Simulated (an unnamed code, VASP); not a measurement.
# BiTeBr: VASP beside the unnamed code, part 2 of 3

Aim: how closely do two programs agree when they are given the same cell, functional and k mesh? The cell is taken from a series of VASP runs on this material, whose earlier steps may have relaxed, scaled or displaced it; both programs get it as it stands.

VASP 6.6.1 and the unnamed code.

So far: Starting point; VASP: zone-centre phonons, LDA.

In doubt: the program warns that the response may not be converged on this k-mesh, which bears on dielectric and field responses.

### 2. VASP: zone-centre phonons, LDA (continued)

Level of this step: LDA; plane waves and PAW (Bi_d, Te, Br) (VASP).

OUTCAR, selected parts (step 2):

```text
ion  position               nearest neighbor table
   1  0.000  0.000  0.004-   2 3.02   2 3.02   2 3.02   3 3.07   3 3.07   3 3.07
   2  0.333  0.667  0.256-   1 3.02   1 3.02   1 3.02
   3  0.667  0.333  0.740-   1 3.07   1 3.07   1 3.07

  LATTYP: Found a hexagonal cell.
 ALAT       =     4.3096251506
 C/A-ratio  =     1.5796671363

 Subroutine GETGRP returns: Found  6 space group operations
 (whereof  6 operations were pure point group operations)

The static configuration has the point symmetry C_3v.

 Found     50 irreducible k-points:

   k-points           NKPTS =     50   k-points in BZ     NKDIM =     50   number of bands    NBANDS=     20

   dimension x,y,z NGX =    30 NGY =   30 NGZ =   48
   dimension x,y,z NGXF=    60 NGYF=   60 NGZF=   96

   ENCUT  =  450.0 eV  33.07 Ry    5.75 a.u.   7.45  7.45 11.78*2*pi/ulx,y,z

   NELECT =      28.0000    total number of electrons

 k-points in reciprocal lattice and weights: Automatic mesh
   0.00000000  0.00000000  0.00000000       0.003
   0.12500000 -0.00000000  0.00000000       0.016
   0.25000000 -0.00000000  0.00000000       0.016
   0.37500000  0.00000000  0.00000000       0.016
   0.50000000 -0.00000000  0.00000000       0.008
   0.12500000  0.12500000  0.00000000       0.016
   0.25000000  0.12500000  0.00000000       0.031
   0.37500000  0.12500000  0.00000000       0.031
   0.25000000  0.25000000  0.00000000       0.016
[...]
0.25000000  0.25000000  0.50000000       0.016
   0.37500000  0.25000000  0.50000000       0.016

 average (electrostatic) potential at core
       1-107.7544       2 -91.3859       3 -67.9881

  Total       -1.0955165     -1.0955165     -0.8776384     -0.0000000      0.0000000      0.0000000
  in kB      -16.0293091    -16.0293091    -12.8413745     -0.0000000      0.0000000      0.0000000
  external PRESSURE =     -14.9666642 kB  Pullay stress =       0.0000000 kB

  energy-cutoff  :      450.00
  volume of cell :      109.50
      direct lattice vectors                 reciprocal lattice vectors
     4.309625151  0.000000000  0.000000000     0.232038742  0.133967630  0.000000000
    -2.154812575  3.732244861  0.000000000     0.000000000  0.267935261  0.000000000
     0.000000000  0.000000000  6.807773220     0.000000000  0.000000000  0.146890910

 POSITION                                       TOTAL-FORCE (eV/Angst)
 -----------------------------------------------------------------------------------
      0.00000      0.00000      0.02852        -0.000000      0.000000     -0.000253
     -0.00000      2.48816      1.74450         0.000000     -0.000000      0.001856
      2.15481      1.24408      5.03476         0.000000     -0.000000     -0.001603
 -----------------------------------------------------------------------------------
    total drift:                               -0.000000     -0.000000     -0.000745

 MACROSCOPIC STATIC DIELECTRIC TENSOR (including local field effects in DFT)
 ------------------------------------------------------
          11.538171     0.000000     0.000000
           0.000000    11.538171     0.000000
           0.000000     0.000000     5.766030
 ------------------------------------------------------

 PIEZOELECTRIC TENSOR (including local field effects)  for field in x, y, z        (C/m^2)
          XX          YY          ZZ          XY          YZ          ZX
  --------------------------------------------------------------------------------
  x     0.00000     0.00000     0.00000    -0.08770     0.00000     0.19018
  y    -0.08770     0.08770     0.00000     0.00000     0.19018    -0.00000
  z     0.04525     0.04525     0.07062     0.00000     0.00000     0.00000

 BORN EFFECTIVE CHARGES (including local field effects) (in |e|, cummulative output)
 ---------------------------------------------------------------------------------
 ion    1
    1     5.07141     0.00000     0.00000
    2     0.00000     5.07141     0.00000
    3     0.00000     0.00000     1.32483
 ion    2
    1    -2.14830     0.00000     0.00000
    2     0.00000    -2.14830     0.00000
    3     0.00000     0.00000     0.00800
 ion    3
    1    -2.92311     0.00000     0.00000
    2     0.00000    -2.92311    -0.00000
    3     0.00000     0.00000    -1.33283

 Eigenvectors and eigenvalues of the dynamical matrix
 ----------------------------------------------------

   1 f  =    4.625354 THz    29.061957 2PiTHz  154.285205 cm-1    19.128919 meV
             X         Y         Z           dx          dy          dz
      0.000000  0.000000  0.028516    -0.000000    0.000000   -0.681319
     -0.000000  2.488163  1.744499    -0.000000   -0.000000    0.696453
      2.154813  1.244082  5.034758     0.000000    0.000000    0.225296

   2 f  =    3.364255 THz    21.138240 2PiTHz  112.219483 cm-1    13.913436 meV
             X         Y         Z           dx          dy          dz
      0.000000  0.000000  0.028516    -0.436626   -0.000022   -0.000000
     -0.000000  2.488163  1.744499     0.830527    0.000042    0.000000
      2.154813  1.244082  5.034758    -0.345807   -0.000017   -0.000000

   3 f  =    3.364255 THz    21.138240 2PiTHz  112.219483 cm-1    13.913436 meV
             X         Y         Z           dx          dy          dz
      0.000000  0.000000  0.028516    -0.000022    0.436626   -0.000000
     -0.000000  2.488163  1.744499     0.000042   -0.830527   -0.000000
      2.154813  1.244082  5.034758    -0.000017    0.345807   -0.000000

   4 f  =    3.256170 THz    20.459122 2PiTHz  108.614154 cm-1    13.466433 meV
             X         Y         Z           dx          dy          dz
      0.000000  0.000000  0.028516    -0.000000    0.000000    0.179132
     -0.000000  2.488163  1.744499    -0.000000   -0.000000    0.457066
      2.154813  1.244082  5.034758     0.000000    0.000000   -0.871208

   5 f  =    2.218182 THz    13.937248 2PiTHz   73.990583 cm-1     9.173659 meV
             X         Y         Z           dx          dy          dz
      0.000000  0.000000  0.028516     0.557963   -0.000042   -0.000000
     -0.000000  2.488163  1.744499    -0.051532    0.000004   -0.000000
      2.154813  1.244082  5.034758    -0.828265    0.000062   -0.000000

   6 f  =    2.218182 THz    13.937248 2PiTHz   73.990583 cm-1     9.173659 meV
             X         Y         Z           dx          dy          dz
      0.000000  0.000000  0.028516     0.000042    0.557963    0.000000
     -0.000000  2.488163  1.744499    -0.000004   -0.051532    0.000000
      2.154813  1.244082  5.034758    -0.000062   -0.828265    0.000000

   7 f/i=    0.009123 THz     0.057322 2PiTHz    0.304315 cm-1     0.037730 meV
             X         Y         Z           dx          dy          dz
      0.000000  0.000000  0.028516    -0.000000    0.000000   -0.709730
     -0.000000  2.488163  1.744499    -0.000000    0.000000   -0.553213
      2.154813  1.244082  5.034758    -0.000000    0.000000   -0.436164

   8 f/i=    0.009394 THz     0.059026 2PiTHz    0.313360 cm-1     0.038852 meV
             X         Y         Z           dx          dy          dz
      0.000000  0.000000  0.028516    -0.574882   -0.409324   -0.000000
     -0.000000  2.488163  1.744499    -0.451772   -0.321668   -0.000000
      2.154813  1.244082  5.034758    -0.359163   -0.255729   -0.000000

   9 f/i=    0.009394 THz     0.059026 2PiTHz    0.313360 cm-1     0.038852 meV
             X         Y         Z           dx          dy          dz
      0.000000  0.000000  0.028516     0.409324   -0.574882   -0.000000
     -0.000000  2.488163  1.744499     0.321668   -0.451772   -0.000000
      2.154813  1.244082  5.034758     0.255729   -0.359163   -0.000000

 MACROSCOPIC STATIC DIELECTRIC TENSOR IONIC CONTRIBUTION
 ------------------------------------------------------
          19.962263    -0.000000     0.000000
          -0.000000    19.962263    -0.000000
           0.000000    -0.000000     0.993177
 ------------------------------------------------------

 ELASTIC MODULI CONTR FROM IONIC RELAXATION (kBar)
 Direction    XX          YY          ZZ          XY          YZ          ZX
 --------------------------------------------------------------------------------
 XX        -280.8601    -97.9118   -305.1620     -0.0000    176.5094      0.0000
 YY         -97.9118   -280.8601   -305.1620     -0.0000   -176.5094      0.0000
 ZZ        -305.1620   -305.1620   -492.0177     -0.0000      0.0000      0.0000
 XY          -0.0000     -0.0000     -0.0000    -91.4741      0.0000    173.4891
 YZ         176.5094   -176.5094      0.0000      0.0000   -343.7091     -0.0000
 ZX           0.0000      0.0000      0.0000    173.4891     -0.0000   -333.8336
 --------------------------------------------------------------------------------

 PIEZOELECTRIC TENSOR IONIC CONTR  for field in x, y, z        (C/m^2)
          XX          YY          ZZ          XY          YZ          ZX
  --------------------------------------------------------------------------------
  x    -0.00000     0.00000     0.00000     0.24331     0.00000    -0.17570
  y     0.24331    -0.24331     0.00000    -0.00000    -0.23920     0.00000
  z    -0.26101    -0.26101    -0.40802     0.00000     0.00000    -0.00000
```

The dielectric response converges more slowly with the mesh than energies do, so tensor and charges may still move on a finer one.

Measured cost of the runs behind these results (LDA, BiTeBr, 3 atoms, k-mesh 8×8×6), on shared hosts:

| program | run | cutoff | hardware | wall time |
| --- | --- | --- | --- | --- |
| VASP | DFPT phonons and dielectric response | 450 eV | 4 MPI ranks of AMD EPYC 7R43 (Zen 3) | not given |
| unnamed code | DFPT phonons | 420 eV | 4 threads of Intel Xeon at 2.60GHz (Ice Lake) | 92 s |

[end of part 2 of 3]

[Lines on the potential files, build, host, timing and source positions are cut from VASP's logs without a mark.]

[Logs are printed without paths, hosts, clocks, repeated set-up lines and the standing remarks that a program may print on its own settings, such as how far it seeks lower states.]

[Hosts, paths, dates, database ids (printed as entryN), source tags and the programs' standing remarks are cut or masked in the printed files.]
